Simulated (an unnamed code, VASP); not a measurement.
# Cross-check of TaP between VASP and the unnamed code

One calculation is typed for both programs; each brings its own data sets and cutoff. How far apart do they land?

Main program and level: unnamed code; plane waves, with VASP 6.6.1 beside it; single point at PBEsol.

## 1. The structure

Symmetry: I4_1/amd, No. 141, tetragonal system. Conventional cell: a = 3.330 Å, b = 3.330 Å, c = 11.390 Å, α = 90.00°, β = 90.00°, γ = 90.00°. Nearest to Ta lie 4 P at 2.35 Å. P has 4 Ta at 2.35 Å nearest. Farther neighbours are not listed.

Structure file:

```cif
data_structure
_symmetry_space_group_name_H-M 'I4_1/amd:1'
_symmetry_Int_Tables_number 141
_cell_length_a 3.3300
_cell_length_b 3.3300
_cell_length_c 11.3900
_cell_angle_alpha 90.000
_cell_angle_beta 90.000
_cell_angle_gamma 90.000
_cell_volume 126.30
loop_
_atom_site_label
_atom_site_type_symbol
_atom_site_symmetry_multiplicity
_atom_site_Wyckoff_symbol
_atom_site_fract_x
_atom_site_fract_y
_atom_site_fract_z
_atom_site_occupancy
Ta1 Ta 4 a 0.00000 0.50000 0.25000 1
P1 P 4 b 0.50000 0.00000 0.25000 1
```

## 2. VASP: single point, PBEsol

With cell and atoms fixed, the geometry can't cause a difference; cores, projectors, grids and the points listed under the comparison can.

Lines of VASP's logs that name or quote its potential files are left out.

File INCAR:

```
SYSTEM = TaP
PREC = Accurate
ENCUT = 400
EDIFF = 1E-05
NELM = 100
ISMEAR = 0
SIGMA = 0.05
LREAL = .FALSE.
ALGO = Normal
GGA = PS
NBANDS = 22
LASPH = .TRUE.
LORBIT = 11
LWAVE = .FALSE.
LCHARG = .FALSE.
KPAR = 4
```

File POSCAR:

```
TaP
1.0
   -1.6650000000      1.6650000000      5.6950000000
    1.6650000000     -1.6650000000      5.6950000000
    1.6650000000      1.6650000000     -5.6950000000
Ta P
2 2
Direct
    0.7500000000      0.2500000000      0.5000000000
    0.0000000000      0.0000000000      0.0000000000
    0.2500000000      0.7500000000      0.5000000000
    0.5000000000      0.5000000000      0.0000000000
```

File KPOINTS:

```
Automatic mesh
0
Gamma
10 10 10
0 0 0
```

The projector-augmented-wave data sets are Ta_pv and P (PBE family, release 64).

The run is started by

```console
$ mpirun -np 4 vasp_std
```

Numbers of over 12 decimals in the logs are rounded to 6 here.

What it wrote:

```text
[banner, memory and clock lines left out]
running    4 mpi-ranks, on    1 nodes
 distrk:  each k-point on    1 cores,    4 groups
 distr:  one band on    1 cores,    1 groups

 POSCAR found type information on POSCAR TaP
 POSCAR found :  2 types and       4 ions
|                                                                             |
|               ----> ADVICE to this user running VASP <----                  |
|                                                                             |
|     You enforced a specific xc type in the INCAR file but a different       |
|     [... a line on the potential file left out ...]
|     I HOPE YOU KNOW WHAT YOU ARE DOING!                                     |
|                                                                             |

 LDA part: xc-table for (Slater+PW92), standard interpolation
 POSCAR, INCAR and KPOINTS ok, starting setup
 FFT: planning ... GRIDC
 FFT: planning ... GRID_SOFT
 FFT: planning ... GRID
 WAVECAR not read
 entering main loop
       N       E                     dE             d eps       ncg     rms          rms(c)
DAV:   1     0.209241427358E+03    0.20924E+03   -0.14521E+04  4576   0.117E+03
DAV:   2    -0.299880069760E+02   -0.23923E+03   -0.22996E+03  5222   0.338E+02
DAV:   3    -0.389603162563E+02   -0.89723E+01   -0.87086E+01  5868   0.604E+01
DAV:   4    -0.391126292755E+02   -0.15231E+00   -0.15139E+00  5418   0.762E+00
DAV:   5    -0.391165021355E+02   -0.38729E-02   -0.38696E-02  6046   0.981E-01    0.276E+01
DAV:   6    -0.373322052384E+02    0.17843E+01   -0.54506E+00  5518   0.147E+01    0.128E+01
DAV:   7    -0.371933112753E+02    0.13889E+00   -0.34932E-01  5454   0.356E+00    0.461E+00
DAV:   8    -0.371744265207E+02    0.18885E-01   -0.42588E-02  5562   0.111E+00    0.335E-01
DAV:   9    -0.371741215161E+02    0.30500E-03   -0.24588E-03  5492   0.309E-01    0.182E-01
DAV:  10    -0.371740929149E+02    0.28601E-04   -0.26873E-04  5518   0.144E-01    0.311E-02
DAV:  11    -0.371740873228E+02    0.55921E-05   -0.19616E-05  4022   0.350E-02
   1 F= -.37174087E+02 E0= -.37172079E+02  d E =-.401744E-02
```

OUTCAR, selected parts (step 2):

```text
ion  position               nearest neighbor table
   1  0.750  0.250  0.500-   3 2.35   3 2.35   3 2.35   3 2.35   2 3.30   2 3.30   2 3.30   2 3.30

  LATTYP: Found a body centered tetragonal cell.
 ALAT       =     3.3300000000
 C/A-ratio  =     3.4204204204

 Subroutine GETGRP returns: Found 16 space group operations
 (whereof  8 operations were pure point group operations)

The static configuration has the point symmetry D_2d.
 The point group associated with its full space group is D_4h.

 Found    102 irreducible k-points:

   k-points           NKPTS =    102   k-points in BZ     NKDIM =    102   number of bands    NBANDS=     22

   dimension x,y,z NGX =    40 NGY =   40 NGZ =   40
   dimension x,y,z NGXF=    80 NGYF=   80 NGZF=   80

   ENCUT  =  400.0 eV  29.40 Ry    5.42 a.u.  10.05 10.05 10.05*2*pi/ulx,y,z

   NELECT =      32.0000    total number of electrons

 k-points in reciprocal lattice and weights: Automatic mesh
   0.00000000  0.00000000  0.00000000       0.001
   0.10000000 -0.00000000  0.00000000       0.008
   0.20000000 -0.00000000  0.00000000       0.008
   0.30000000  0.00000000  0.00000000       0.008
   0.40000000 -0.00000000  0.00000000       0.008
   0.50000000 -0.00000000  0.00000000       0.004
   0.10000000  0.10000000  0.00000000       0.008
   0.20000000  0.10000000  0.00000000       0.016
   0.30000000  0.10000000  0.00000000       0.016
[...]
-0.40000000 -0.40000000  0.40000000       0.002
   0.50000000  0.50000000  0.50000000       0.001

 average (electrostatic) potential at core
       1 -34.6109       2 -34.6109       3 -81.0505       4 -81.0505

 E-fermi :   8.0790

 k-point     1 :       0.0000    0.0000    0.0000
  band No.  band energies     occupation
    ...
     14       6.8298      2.00000
     15       7.0034      2.00000
     16       7.0034      2.00000
     17       7.4799      2.00000
     18       8.0117      1.94298
     19       8.9037      0.00000
     20       9.3375      0.00000
     21       9.3375      0.00000
     22       9.7147      0.00000

 k-point     2 :       0.1000   -0.0000    0.0000
  band No.  band energies     occupation
    ...
     12       5.7110      2.00000
     13       6.0101      2.00000
     14       6.0501      2.00000
     15       6.6924      2.00000
     16       6.9521      2.00000
     17       8.1873      0.00220
     18       8.3073      0.00000
     19       8.7569      0.00000
     20       9.7237      0.00000
     21       9.9065      0.00000
    ...

 k-point     3 :       0.2000   -0.0000    0.0000
  band No.  band energies     occupation
    ...
     13       4.9294      2.00000
     14       6.0334      2.00000
     15       6.6975      2.00000
     16       7.1511      2.00000
     17       7.6113      2.00000
     18       8.5205      0.00000
     19       9.4705      0.00000
     20       9.8710      0.00000
     21      10.5421      0.00000
     22      11.5829      0.00000

  Total       10.8247299     10.8247299     -6.3982800      0.0000000      0.0000000      0.0000000
  in kB      274.6284048    274.6284048   -162.3273241      0.0000000      0.0000000      0.0000000
  external PRESSURE =     128.9764951 kB  Pullay stress =       0.0000000 kB

  energy-cutoff  :      400.00
  volume of cell :       63.15
      direct lattice vectors                 reciprocal lattice vectors
    -1.665000000  1.665000000  5.695000000     0.000000000  0.300300300  0.087796313
     1.665000000 -1.665000000  5.695000000     0.300300300  0.000000000  0.087796313
     1.665000000  1.665000000 -5.695000000     0.300300300  0.300300300  0.000000000

 POSITION                                       TOTAL-FORCE (eV/Angst)
 -----------------------------------------------------------------------------------
      0.00000      1.66500      2.84750        -0.000000      0.000000     -0.000000
      0.00000      0.00000      0.00000         0.000000     -0.000000      0.000000
      1.66500      0.00000      2.84750        -0.000000     -0.000000     -0.000000
      0.00000      0.00000      5.69500         0.000000      0.000000     -0.000000
 -----------------------------------------------------------------------------------
    total drift:                                0.000000     -0.000000     -0.000000

  FREE ENERGIE OF THE ION-ELECTRON SYSTEM (eV)
  ---------------------------------------------------
  free  energy   TOTEN  =       -37.1740873228 eV

  energy  without entropy=      -37.1700698812  energy(sigma->0) =      -37.17207860

 total charge
# of ion       s       p       d       tot
------------------------------------------
    1        0.299   6.201   2.559   9.060
    2        0.299   6.201   2.559   9.060
    3        1.058   1.525   0.000   2.583
    4        1.058   1.525   0.000   2.583
--------------------------------------------------
tot          2.714  15.454   5.119  23.286

[... 3 further parts left out ...]
```

The run ends at a pressure of 12.90 GPa.

## 3. The unnamed code: single point, PBEsol

The unnamed code runs on its default PAW (the set named soft_2) files.

The same cell, functional, mesh and smearing now go to the unnamed code, which takes its cutoff from its data sets.

File input.yaml:

```yaml
crystal:
  lattice:
    - [-1.665, 1.665, 5.695]
    - [1.665, -1.665, 5.695]
    - [1.665, 1.665, -5.695]
  atoms:
    - { symbol: Ta, position: [0.75, 0.25, 0.5] }
    - { symbol: Ta, position: [0.0, 0.0, 0.0] }
    - { symbol: P, position: [0.25, 0.75, 0.5] }
    - { symbol: P, position: [0.5, 0.5, 0.0] }
hamiltonian:
  xc: pbesol
  pseudopotentials: { kind: paw }
kpoints:
  mp_grid: { grid: [10, 10, 10] }
scf:
  occupations: { method: gaussian, width: 0.05 }
  n_extra_bands: 5
output:
  forces: true
  stress: true
  eigenvalues: true
```

The run is started by

```console
$ dft run input.yaml --threads 2 --pin off --max-ram 4608MiB --backend cpu --events-out ev --progress --plain --runs-dir out
```

What it wrote:

```text
basis.fft_grid_basis auto: the FFT boxes are laid along the combinations [[1, 0, 1], [0, 1, 1], [0, 0, 1]] of the cell's own vectors, 3.330, 3.330 and 6.163 Å long. The dense box has 24×24×45 points. Along the cell's own vectors, as sized, it would have 45×45×45, 3.52 times as many. Of the 16 symmetry operations that the crystal satisfies within crystal.symmetry.tolerance (time reversal apart; of a slab, those that k [...]
scf.n_extra_bands = 5 over 18 filled bands (N_el = 36.0): the run solves 23 bands
Engine: dft, aarch64-unknown-linux-gnu
Pseudopotentials: kind: paw
Pseudopotential: Ta, paw, valence charge 13, recommended cutoff 420 eV (normal), Ta.paw
Pseudopotential: P, paw, valence charge 5, recommended cutoff 420 eV (normal), P.paw
Functional definition: PBEsol
  exchange = pbesol_x
  correlation = pbesol_c
Crystal: 4 atoms, lattice volume = 63.151 Å³
Basis set: ecut = 420 eV, 1215 PW (Γ), FFT grids on a1+a3, a2+a3, a3, exchange–correlation on 48×48×90 points (8 copies of the dense FFT grid, shifted against one another)
Bands: 23, of which v1, the nominal top of the filled ones, is band 18 counted from 1 (17 counted from 0)
Symmetry: 16 space group operations
Space group: I41/amd (ITA 141), of the structure as read, at distance tolerance 4.0e-5 Å
k-points: 102 of 1000
Non-local potential: Ta, projectors of the file, l = 0: 3, l = 1: 2, l = 2: 2, l = 3: 1
Non-local potential: P, projectors of the file, l = 0: 2, l = 1: 2, l = 2: 2
PAW form: soft (Blöchl's): semilocal exchange-correlation on the pseudo side does not see the compensation charge
PAW frozen core: Ta, regenerated for the run's functional, and the local potential with it (the file was generated under x = pbe(κ = 0.804, μ = 0.219515), c = pbe(β = 0.066725))
PAW frozen core: P, regenerated for the run's functional, and the local potential with it (the file was generated under x = pbe(κ = 0.804, μ = 0.219515), c = pbe(β = 0.066725))
PAW one-centre angular grid: Ta, 590 points (default); XC on 64 Gauss nodes
PAW one-centre angular grid: P, 110 points (default); XC on 64 Gauss nodes
Initial density: superposition of atomic densities (neutral atoms: chi_scale 0, normalization atom), corrected by the library's trained network
Initial wavefunctions: pseudopotential atomic-orbital guess
Functional: x = pbesol(κ = 0.804, μ = 0.123457), c = pbesol(β = 0.046)
SCF iter   1: F=—  HF=-21093.697440 eV  |F-HF|=—  |Δ(HF+E_count)|=         —  Δρ=5.81e-3  dr2=2.96e-2  ethr=1.77e-3  ⟨swp⟩=5.9  Hψ=11931  notcnv=0
preconditioner: auto → Kerker (q_TF=auto, 2.484 Å⁻¹)  [metal: Δε(μ)=0.010 eV  Ē_g=7.277 eV  σ=0.050 eV  W_gap=0.11  n_scr=12 (ndim 8)  ℏωp=20.9 eV  f_vac=0.000  D(μ)=3.50/eV (n_scr^D=32)]
SCF iter   2: F=—  HF=-21093.692534 eV  |F-HF|=—  |Δ(HF+E_count)|=   4.91e-3  Δρ=2.81e-3  dr2=5.19e-3  ethr=8.23e-5  ⟨swp⟩=1.2  Hψ=3186  notcnv=0  defer=2
SCF iter   3: F=—  HF=-21093.691635 eV  |F-HF|=—  |Δ(HF+E_count)|=   8.99e-4  Δρ=7.86e-4  dr2=3.71e-4  ethr=1.44e-5  ⟨swp⟩=2.6  Hψ=3297  notcnv=0  defer=2
SCF iter   4: F=—  HF=-21093.691561 eV  |F-HF|=—  |Δ(HF+E_count)|=   7.42e-5  Δρ=9.98e-5  dr2=5.17e-6  ethr=1.03e-6  ⟨swp⟩=2.1  Hψ=3126  notcnv=0  defer=2
SCF iter   5: F=—  HF=-21093.691550 eV  |F-HF|=—  |Δ(HF+E_count)|=   1.07e-5  Δρ=1.53e-5  dr2=8.26e-8  ethr=1.44e-8  ⟨swp⟩=2.0  Hψ=3160  notcnv=0  defer=2
SCF iter   6: F=-21093.691550 eV  HF=-21093.691550 eV  |F-HF|=1.32e-9  |Δ(HF+E_count)|=   2.38e-8  Δρ=2.09e-6  dr2=2.96e-9  ethr=2.29e-10  ⟨swp⟩=4.8  Hψ=10324  notcnv=0
SCF 1 converged in 6 iterations: F = -21093.691550 eV  dr2 = 2.96e-9
  greatest PAW one-centre occupation: 1.000 electrons in one spin orbital (limit 2), on the Ta atom at site 1 (counted from 0), in its partial waves of l = 0
SCF converged after 6 iterations
Free energy (F): -21093.691550 eV
Harris-Foulkes:  -21093.691550 eV  (|F-HF|=1.32e-9)
Internal energy: -21093.687627 eV  (E = F + TS)
E sigma→0 (E₀):  -21093.689588 eV
Entropy (-TS):   -0.003923 eV (-0.981 meV/atom)
Fermi energy:    16.203369 eV
--- Per-component energies (eV) ---
  E_band       = -213.336493
  E_kinetic    = 887.509736
  E_local      = -1459.924097  (includes V_loc(G=0)·N_el)
  E_nonlocal   = 105.424481
  E_hartree    = 519.117764
  E_xc         = -561.498852
  E_vxc        = -536.123378  (∫ρ·V_xc dr)
  E_paw        = -17655.425613  (= ΣΔE_a)
  E_vpaw       = -248.457959  (= ΣTr[D̂ρ^β])
  E_aug_tail   = 0.000286  (compensation charges beyond the density's cutoff)
  E_ewald      = -2929.410816
  E_core_change = 0.519485  (= ΣΔE_core)
  E_smearing   = -0.003923  (= −TS)
  E_closure    = 0.000000  (closes the sum)
  Σ components = -21093.691550   (vs F -21093.691550, Δ=0.00e0)
--- Forces (eV/Å), atoms counted from 1 ---
  atom   1  Ta     0.00000000     0.00000000     0.00000000
  atom   2  Ta     0.00000000    -0.00000000    -0.00000000
  atom   3  P      0.00000000     0.00000000     0.00000000
  atom   4  P     -0.00000000    -0.00000000    -0.00000000
  max |Σ_I F_I| component: 6.94e-18 eV/Å
--- Stress (GPa, compression-positive) ---
       26.967294      -0.000000       0.000000
       -0.000000      26.967294       0.000000
        0.000000       0.000000     -16.339273
  P = ⅓ Tr σ = 12.5318 GPa (125.318 kbar)
--- Band table (eV; the first three rows and the last of 102) ---
  k-point 0: bands = [... 14 lower, 14.9547, 14.9547, 15.1281, 15.1281, 15.6058, 16.1355, 17.0379, 17.4593, ... 1 higher]
  k-point 1: bands = [... 14 lower, 13.0874, 14.3127, 15.4213, 15.8270, 16.2045, 16.4537, 16.7094, 17.7366, ... 1 higher]
  k-point 2: bands = [... 14 lower, 12.1920, 14.4520, 15.3255, 15.4278, 16.5383, 17.3878, 17.5949, 18.4374, ... 1 higher]
  k-point 101: bands = [... 14 lower, 14.8715, 14.8715, 15.4849, 15.4849, 15.8610, 15.8610, 16.2364, 16.2364, ... 1 higher]
```

Run time: 7.5 s. Hardware: 2 threads of Arm Neoverse N1, shared host; peak memory 0.38 GiB; 14 s of CPU time.

The run ends at a pressure of 12.53 GPa.

## 4. Comparison

Known differences besides the potentials themselves: the data sets hold 36 valence electrons in the unnamed code (default PAW (the set named soft_2) files) and 32 in VASP; the cutoff is 420 eV in the unnamed code and 400 eV in VASP; the unnamed code makes its cores anew for this functional, VASP keeps those of its PBE data sets. Total energies have different zeros and are not compared.

Both answers:

| quantity | unnamed code | VASP | difference |
| --- | --- | --- | --- |
| pressure (GPa) | 12.53 | 12.90 | -0.37 |
| pressure without the unnamed code's Pulay correction (GPa) | 12.48 | 12.90 | -0.42 |

The unnamed code's pressure holds a Pulay correction of 0.06 GPa; VASP's holds none.

## 5. What came out

| Property | Result |
| --- | --- |
| difference in pressure (single point, PBEsol) | -0.37 GPa |

In words: The difference in pressure is -0.37 GPa (single point, PBEsol), within the 1 GPa picked in this series as the mark of a large difference. 1 further run of this series is not shown here. How closely two codes agree says nothing of how well the functional describes the real material.

[Lines on the potential files, build, host, timing and source positions are cut from VASP's logs without a mark.]

[Logs are printed without paths, hosts, clocks, repeated set-up lines and the standing remarks that a program may print on its own settings, such as how far it seeks lower states.]

[Hosts, paths, dates, database ids (printed as entryN), source tags and the programs' standing remarks are cut or masked in the printed files.]
